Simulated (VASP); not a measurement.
# TcMo (Cmmm) in VASP: notebook

The runs below take TcMo through single point, with r2SCAN.

All numbers are computed with VASP 6.6.1; they aren't measurements. Logs are shortened: lines on timing, memory, paths and dates and some standing lists are left out, and cuts for length are marked.

## 1. The structure

The structure is orthorhombic, space group Cmmm (No. 65). The conventional cell has a = 3.098 Å, b = 4.481 Å, c = 4.422 Å, α = 90.00°, β = 90.00°, γ = 90.00°. Around Tc (site symmetry mmm) lie 4 Mo at 2.70 Å and 6 Tc at 2.72 to 3.10 Å. Mo (site symmetry mmm) has 4 Tc at 2.70 Å and 6 Mo at 2.72 to 3.10 Å as nearest neighbours.

The cell comes from a database or a generator and needn't be the stable form of this composition.

## 2. Single point, r2SCAN

Contents of POSCAR:

```
TcMo
1.0
    1.5490510000     -2.2403620000      0.0000000000
    1.5490510000      2.2403620000      0.0000000000
    0.0000000000      0.0000000000      4.4224910000
Tc Mo
1 1
Direct
    0.5000000000      0.5000000000      0.5000000000
    0.0000000000      0.0000000000      0.0000000000
```

Contents of INCAR.step1:

```
SYSTEM = TcMo
  ALGO = Normal
  EDIFF = 1E-4
  ENCUT = 520
  GGA = PE
  ISMEAR = 1
  LASPH = .True.
  LCHARG = .False.
  LREAL = .False.
  LWAVE = .True.
  NBANDS = 20
  NELM = 100
  PREC = Accurate
  SIGMA = 0.25
```

Contents of INCAR.step2:

```
SYSTEM = TcMo
  ALGO = Normal
  EDIFF = 1E-7
  ENCUT = 520
  ISIF = 2
  ISMEAR = 1
  ISTART = 1
  LASPH = .True.
  LCHARG = .True.
  LELF = .True.
  LMIXTAU = .True.
  LREAL = .False.
  LVHAR = .True.
  LWAVE = .False.
  METAGGA = R2SCAN
  NBANDS = 20
  NELM = 100
  PREC = Accurate
  SIGMA = 0.25
```

Contents of KPOINTS:

```
k-points
0
Gamma
  11 11 7
  0 0 0
```

Potentials or basis: VASP PAW PBE potentials, release 64 (Tc_pv, Mo_sv).

Run with:

```bash
cat potpaw_PBE.64/Tc_pv/POTCAR potpaw_PBE.64/Mo_sv/POTCAR > POTCAR
cp INCAR.step1 INCAR
mpirun -np 1 vasp_std > vasp.out
cp INCAR.step2 INCAR
mpirun -np 1 vasp_std > vasp.out
```

OUTCAR:

```text
SYSTEM = TcMo
   EDIFF = 1E-7
   ENCUT = 520
   ISIF = 2
   ISMEAR = 1
   ISTART = 1
   LASPH = .True.
   LREAL = .False.
   METAGGA = R2SCAN
   NELM = 100
   PREC = Accurate

 ion  position               nearest neighbor table
   1  0.500  0.500  0.500-   2 2.70   2 2.70   2 2.70   2 2.70   2 3.15   2 3.15   2 3.15   2 3.15

   2  0.000  0.000  0.000-   1 2.70   1 2.70   1 2.70   1 2.70   1 3.15   1 3.15   1 3.15   1 3.15

  LATTYP: Found a base centered orthorhombic cell.
 ALAT       =     3.0981020000
 B/A-ratio  =     1.4462803355
 C/A-ratio  =     1.4274839886

  Lattice vectors:

 A1 = (   1.5490510000,  -2.2403620000,   0.0000000000)
 A2 = (   1.5490510000,   2.2403620000,   0.0000000000)
 A3 = (   0.0000000000,   0.0000000000,   4.4224910000)

Analysis of symmetry for initial positions (statically):
=====================================================================
 Subroutine PRICEL returns:
 Original cell was already a primitive cell.

 Routine SETGRP: Setting up the symmetry group for a
 base centered orthorhombic supercell.

 Subroutine GETGRP returns: Found  8 space group operations
 (whereof  8 operations were pure point group operations)
 out of a pool of  8 trial point group operations.

The static configuration has the point symmetry D_2h.

Analysis of symmetry for dynamics (positions and initial velocities):
=====================================================================
 Subroutine PRICEL returns:
 Original cell was already a primitive cell.

 Routine SETGRP: Setting up the symmetry group for a
 base centered orthorhombic supercell.

 Subroutine GETGRP returns: Found  8 space group operations
 (whereof  8 operations were pure point group operations)
 out of a pool of  8 trial point group operations.

The dynamic configuration has the point symmetry D_2h.

 Subroutine INISYM returns: Found  8 space group operations
 (whereof  8 operations are pure point group operations),
 and found     1 'primitive' translations

----------------------------------------------------------------------------------------

                                     Primitive cell

  volume of cell :      30.6959

  direct lattice vectors                    reciprocal lattice vectors
     1.549051000 -2.240362000  0.000000000     0.322778269 -0.223178219  0.000000000
     1.549051000  2.240362000  0.000000000     0.322778269  0.223178219  0.000000000
     0.000000000  0.000000000  4.422491000     0.000000000  0.000000000  0.226116910

  length of vectors
     2.723743911  2.723743911  4.422491000     0.392421111  0.392421111  0.226116910

  position of ions in fractional coordinates (direct lattice)
     0.500000000  0.500000000  0.500000000
     0.000000000  0.000000000  0.000000000

  ion indices of the primitive-cell ions
   primitive index   ion index
                 1           1
                 2           2

----------------------------------------------------------------------------------------

 KPOINTS: k-points

Automatic generation of k-mesh.
 Grid dimensions read from file:
 generate k-points for:   11   11    7

 Generating k-lattice:

  Cartesian coordinates                     Fractional coordinates (reciprocal lattice)
     0.029343479 -0.020288929  0.000000000     0.090909091  0.000000000  0.000000000
     0.029343479  0.020288929  0.000000000     0.000000000  0.090909091  0.000000000
     0.000000000  0.000000000  0.032302416     0.000000000  0.000000000  0.142857143

  Length of vectors
     0.035674646  0.035674646  0.032302416

  Shift w.r.t. Gamma in fractional coordinates (k-lattice)
     0.000000000  0.000000000  0.000000000

 Subroutine IBZKPT returns following result:
 ===========================================

 Found    144 irreducible k-points:

 Following reciprocal coordinates:
            Coordinates               Weight
  0.000000  0.000000  0.000000      1.000000
  0.090909  0.000000  0.000000      4.000000
  0.181818  0.000000  0.000000      4.000000
  0.272727 -0.000000  0.000000      4.000000
  0.363636 -0.000000  0.000000      4.000000
  0.454545 -0.000000  0.000000      4.000000
[... 16 lines left out ...]
 -0.272727  0.181818  0.000000      4.000000
 -0.181818  0.181818  0.000000      2.000000
 [... further k-points ...]
   k-points           NKPTS =    144   k-points in BZ     NKDIM =    144   number of bands    NBANDS=     20
   number of dos      NEDOS =    301   number of ions     NIONS =      2
   total plane-waves  NPLWV =  14400
   dimension x,y,z NGX =    20 NGY =   20 NGZ =   36
   dimension x,y,z NGXF=    40 NGYF=   40 NGZF=   72
   ions per type =               1   1
   NGX,Y,Z   is equivalent  to a cutoff of  12.21, 12.21, 13.53 a.u.
   NGXF,Y,Z  is equivalent  to a cutoff of  24.41, 24.41, 27.07 a.u.
 SYSTEM =  TcMo
   PREC   = accura    normal or accurate (medium, high low for compatibility)
   ISTART =      1    job   : 0-new  1-cont  2-samecut
   ICHARG =      0    charge: 1-file 2-atom 10-const
   ISPIN  =      1    spin polarized calculation?
   LNONCOLLINEAR =      F non collinear calculations
   LSORBIT =      F    spin-orbit coupling
   LASPH  =      T    aspherical Exc in radial PAW
   ENCUT  =  520.0 eV  38.22 Ry    6.18 a.u.   5.06  5.06  8.22*2*pi/ulx,y,z
   NELM   =    100;   NELMIN=  2; NELMDL=  0     # of ELM steps
   EDIFF  = 0.1E-06   stopping-criterion for ELM
   LREAL  =      F    real-space projection
   EDIFFG = 0.1E-05   stopping-criterion for IOM
   NSW    =      0    number of steps for IOM
   IBRION =     -1    ionic relax: 0-MD 1-quasi-New 2-CG
   NFREE  =      0    steps in history (QN), initial steepest desc. (CG)
   ISIF   =      2    stress and relaxation
   ISYM   =      2    0-nonsym 1-usesym 2-fastsym
   POTIM  = 0.5000    time-step for ionic-motion
   TEBEG  =    0.0;   TEEND  =   0.0 temperature during run
   PSTRESS=    0.0 pullay stress
   NELECT =      27.0000    total number of electrons
   NUPDOWN=      -1.0000    fix difference up-down
   EMIN   =  10.00;   EMAX   =-10.00  energy-range for DOS
   EFERMI =   0.00;   METHOD = LEGACY
   ISMEAR =     1;   SIGMA  =   0.25  broadening in eV -4-tet -1-fermi 0-gaus
   EFERMI_NEDOS =   21; number of points for ismear=-14 and -15
   IALGO  =     38    algorithm
   IMIX   =      4    mixing-type and parameters
     AMIX     =   0.40;   BMIX     =  1.00
     AMIX_MAG =   1.60;   BMIX_MAG =  1.00
  volume/ion in A,a.u.               =      15.35       103.57
  Fermi-wavevector in a.u.,A,eV,Ry     =   1.568565  2.964158 33.475713  2.460396
  Thomas-Fermi vector in A             =   2.670577
   LORBIT       =      0    0 simple, 1 ext, 2 COOP (PROOUT), +10 PAW based schemes
   METAGGA = R2SCAN    functional components
   LHFCALC =     F    Hartree Fock is set to
   AEXX    =    0.0000 exact exchange contribution
   IVDW    =     0    specifies the selected vdW correction
   LEPSILON=     F    determine dielectric tensor
   LRPA    =     F    only Hartree local field effects (RPA)
 non-spin polarized calculation
 Methfessel and Paxton  Order N= 1 SIGMA  =   0.25
  energy-cutoff  :      520.00
  volume of cell :       30.70
 maximum number of plane-waves:       846
   NGX = 11   NGY = 11   NGZ = 17

 number of electron      27.0000001 magnetization

 Free energy of the ion-electron system (eV)
  ---------------------------------------------------
  ext. energy  EPLUGINS =         0.00000000
  ---------------------------------------------------
  free energy    TOTEN  =       -51.86651896 eV

  energy without entropy =      -51.86598236  energy(sigma->0) =      -51.86634009

 E-fermi :  12.5220     XC(G=0): -14.7132

 val. band max:       12.5206776271   @ k =  -0.2727   0.1818   0.0000
 cond. band min:      12.5443872609   @ k =  -0.2727   0.0909   0.2857
 fundamental gap:      0.0237096338
 Fermi energy:        12.5220078037

 k-point     1 :       0.0000    0.0000    0.0000
  band No.  band energies     occupation
      1     -50.7917      2.00000
      2     -28.2676      2.00000
      3     -27.8142      2.00000
      4     -27.6194      2.00000
      5     -24.0697      2.00000
      6     -23.5829      2.00000
[... 12 lines left out ...]
     19      16.6297     -0.00000
     20      24.0672      0.00000

 k-point     2 :       0.0909    0.0000    0.0000
  band No.  band energies     occupation
      1     -50.7797      2.00000
      2     -28.2527      2.00000
      3     -27.8507      2.00000
      4     -27.6511      2.00000
      5     -24.0686      2.00000
      6     -23.6413      2.00000
[... 12 lines left out ...]
     19      17.4224     -0.00000
     20      23.8736      0.00000

 k-point     3 :       0.1818    0.0000    0.0000
  band No.  band energies     occupation
      1     -50.7475      2.00000
      2     -28.2120      2.00000
      3     -27.9841      2.00000
      4     -27.6980      2.00000
      5     -24.0657      2.00000
      6     -23.8536      2.00000
[... 12 lines left out ...]
     19      19.2343      0.00000
     20      23.3958      0.00000

 k-point     4 :       0.2727   -0.0000    0.0000
  band No.  band energies     occupation
      1     -50.7049      2.00000
      2     -28.1880      2.00000
      3     -28.1581      2.00000
      4     -27.7251      2.00000
      5     -24.1597      2.00000
      6     -24.0623      2.00000
[... 12 lines left out ...]
     19      21.3567      0.00000
     20      22.9256      0.00000

 k-point     5 :       0.3636   -0.0000    0.0000
  band No.  band energies     occupation
      1     -50.6655      2.00000
      2     -28.3801      2.00000
      3     -28.1079      2.00000
      4     -27.7407      2.00000
      5     -24.4399      2.00000
      6     -24.0596      2.00000
[... 12 lines left out ...]
     19      22.0304      0.00000
     20      22.9863      0.00000
[... 353 lines left out ...]
      6     -24.0018      2.00000
[... 12 lines left out ...]
     19      21.2473      0.00000
     20      23.7148      0.00000

 k-point    22 :      -0.3636    0.1818    0.0000
  band No.  band energies     occupation
      1     -50.6436      2.00000
      2     -28.3115      2.00000
      3     -28.1232      2.00000
      4     -27.9069      2.00000
      5     -24.3321      2.00000
      6     -23.9954      2.00000
[... 12 lines left out ...]
     19      22.2551      0.00000
     20      23.0566      0.00000

 k-point    23 :      -0.2727    0.1818    0.0000
  band No.  band energies     occupation
      1     -50.6819      2.00000
      2     -28.1687      2.00000
      3     -28.1156      2.00000
      4     -27.9014      2.00000
      5     -24.0554      2.00000
      6     -24.0027      2.00000
[... 12 lines left out ...]
     19      20.0852      0.00000
     20      23.2692      0.00000

 k-point    24 :      -0.1818    0.1818    0.0000
  band No.  band energies     occupation
      1     -50.7191      2.00000
      2     -28.2051      2.00000
      3     -27.9221      2.00000
      4     -27.8995      2.00000
      5     -24.0211      2.00000
      6     -23.7753      2.00000
[... 12 lines left out ...]
     19      18.4723      0.00000
     20      23.5930      0.00000

 [... further k-points ...]
[... 5 lines left out ...]
  --------------------------------------------------------------------------------------
  -------------------------------------------------------------------------------------
  Total       -0.7211078     -1.3156154     -1.2926624      0.0000000      0.0000000      0.0000000
  in kB      -37.6382921    -68.6686756    -67.4706424      0.0000000      0.0000000      0.0000000
  external PRESSURE =     -57.9258700 kB  Pullay stress =       0.0000000 kB

 VOLUME and BASIS-vectors are now :
 -----------------------------------------------------------------------------
  energy-cutoff  :      520.00
  volume of cell :       30.70
      direct lattice vectors                 reciprocal lattice vectors
     1.549051000 -2.240362000  0.000000000     0.322778269 -0.223178219  0.000000000
     1.549051000  2.240362000  0.000000000     0.322778269  0.223178219  0.000000000
     0.000000000  0.000000000  4.422491000     0.000000000  0.000000000  0.226116910

 POSITION                                       TOTAL-FORCE (eV/Angst)
 -----------------------------------------------------------------------------------
      1.54905      0.00000      2.21125         0.000000      0.000000      0.000000
      0.00000      0.00000      0.00000        -0.000000     -0.000000      0.000000
 -----------------------------------------------------------------------------------
    total drift:                                0.000000      0.000000      0.000000

  FREE ENERGIE OF THE ION-ELECTRON SYSTEM (eV)
  ---------------------------------------------------
  free  energy   TOTEN  =       -51.8665189604 eV

  energy  without entropy=      -51.8659823624  energy(sigma->0) =      -51.86634009
```

It took 1.8 min on 1 thread of Intel Xeon 6975P-C (Granite Rapids), shared host; peak memory 0.21 GiB.

What came out:

* Free energy: -51.8665 eV
* Pressure: -5.8 GPa
* Band gap on the k mesh: none (metal or under the smearing width)

Caveat: the PAW data sets were made with another functional, which shifts forces and pressure a little.

## 3. Single point, r2SCAN

POSCAR is that of step 2.

Contents of INCAR.step1:

```
SYSTEM = TcMo
PREC = Accurate
ENCUT = 520
ISMEAR = 1
SIGMA = 0.15
LREAL = .False.
LASPH = .True.
NELM = 100
NBANDS = 20
GGA = PE
ALGO = Normal
EDIFF = 1E-4
LWAVE = .True.
LCHARG = .False.
```

Contents of INCAR.step2:

```
SYSTEM = TcMo
PREC = Accurate
ENCUT = 520
EDIFF = 1E-6
ISMEAR = 1
SIGMA = 0.15
LREAL = .False.
LASPH = .True.
NELM = 100
ALGO = Normal
ISIF = 2
LWAVE = .False.
LCHARG = .False.
METAGGA = R2SCAN
LMIXTAU = .True.
NBANDS = 20
ISTART = 1
```

Contents of KPOINTS:

```
Automatic mesh
0
Gamma
  11 11 7
  0 0 0
```

Potentials or basis: VASP PAW PBE potentials, release 64 (Tc_pv, Mo_sv).

Run with:

```bash
cat potpaw_PBE.64/Tc_pv/POTCAR potpaw_PBE.64/Mo_sv/POTCAR > POTCAR
cp INCAR.step1 INCAR
mpirun -np 1 vasp_std > vasp.out
cp INCAR.step2 INCAR
mpirun -np 1 vasp_std > vasp.out
```

It took 94 s on 1 thread of Intel Xeon 6975P-C (Granite Rapids), shared host; peak memory 0.21 GiB.

Results (log left out):

* Free energy: -51.8666 eV
* Pressure: -5.8 GPa
* Band gap on the k mesh: none (metal or under the smearing width)

Stress tensor (GPa, compression positive):
```
-3.70  0.00  0.00
 0.00 -7.01  0.00
 0.00  0.00 -6.79
```

Levels at points of the mesh, in eV from the Fermi level:
```
           k point  band 10  band 11  band 12  band 13  band 14  band 15  band 16  band 17
(0.00, 0.00, 0.00)    -3.89    -2.15    -2.10    -1.77     0.55     0.84     1.27     1.52
```

Caveat: the PAW data sets were made with another functional, which shifts forces and pressure a little.

## 4. Single point, r2SCAN

POSCAR is that of step 3.

Contents of INCAR.step1:

```
SYSTEM = TcMo
PREC = Accurate
ENCUT = 520
ISMEAR = 1
SIGMA = 0.1
LREAL = .FALSE.
LASPH = .TRUE.
NELM = 80
NBANDS = 20
GGA = PE
ALGO = Normal
EDIFF = 1E-4
LWAVE = .TRUE.
LCHARG = .FALSE.
```

Contents of INCAR.step2:

```
SYSTEM = TcMo
PREC = Accurate
ENCUT = 520
EDIFF = 1E-7
ISMEAR = 1
SIGMA = 0.1
LREAL = .FALSE.
LASPH = .TRUE.
NELM = 80
ALGO = Normal
ISIF = 2
LWAVE = .FALSE.
LCHARG = .TRUE.
METAGGA = R2SCAN
LMIXTAU = .TRUE.
LELF = .TRUE.
LVHAR = .TRUE.
NBANDS = 20
ISTART = 1
```

Contents of KPOINTS:

```
regular mesh
0
G
  11 11 7
  0 0 0
```

Run with:

```bash
cat potpaw_PBE.64/Tc_pv/POTCAR potpaw_PBE.64/Mo_sv/POTCAR > POTCAR
cp INCAR.step1 INCAR
mpirun -np 1 vasp_std > vasp.out
cp INCAR.step2 INCAR
mpirun -np 1 vasp_std > vasp.out
```

Run time: 1.8 min. Hardware: 1 thread of Intel Xeon 6975P-C (Granite Rapids), shared host; peak memory 0.21 GiB.

It converged, with:

```yaml
Free_energy: -51.8671 eV
Pressure: -5.9 GPa
Band_gap_on_the_k_mesh: none (metal or under the smearing width)
```

Stress tensor (GPa, compression positive):
```
-3.65  0.00  0.00
 0.00 -7.08  0.00
 0.00  0.00 -6.84
```

Levels at points of the mesh, in eV from the Fermi level:
```
           k point  band 11  band 12  band 13  band 14  band 15  band 16
(0.00, 0.00, 0.00)    -2.15    -2.10    -1.78     0.55     0.84     1.27
```

Caveat: the PAW data sets were made with another functional, which shifts forces and pressure a little.

## 5. Overview

| smearing | gap on the mesh (eV) | pressure (GPa) |
| --- | --- | --- |
| methfessel-paxton 0.25 eV | none | -5.8 |
| methfessel-paxton 0.15 eV | none | -5.8 |
| methfessel-paxton 0.1 eV | none | -5.9 |

Alike in all rows: task single point; level r2SCAN; potentials or basis VASP PAW PBE potentials, release 64 (Tc_pv, Mo_sv); no spin polarisation; cell as given; k mesh 11 × 11 × 7; cutoff (eV) 520.

Every run on the cell as given and a fine mesh finds a metal.

Caveats: the PAW data sets were made with another functional, which shifts forces and pressure a little.

Absolute energies hang on the potentials; compare differences alone.
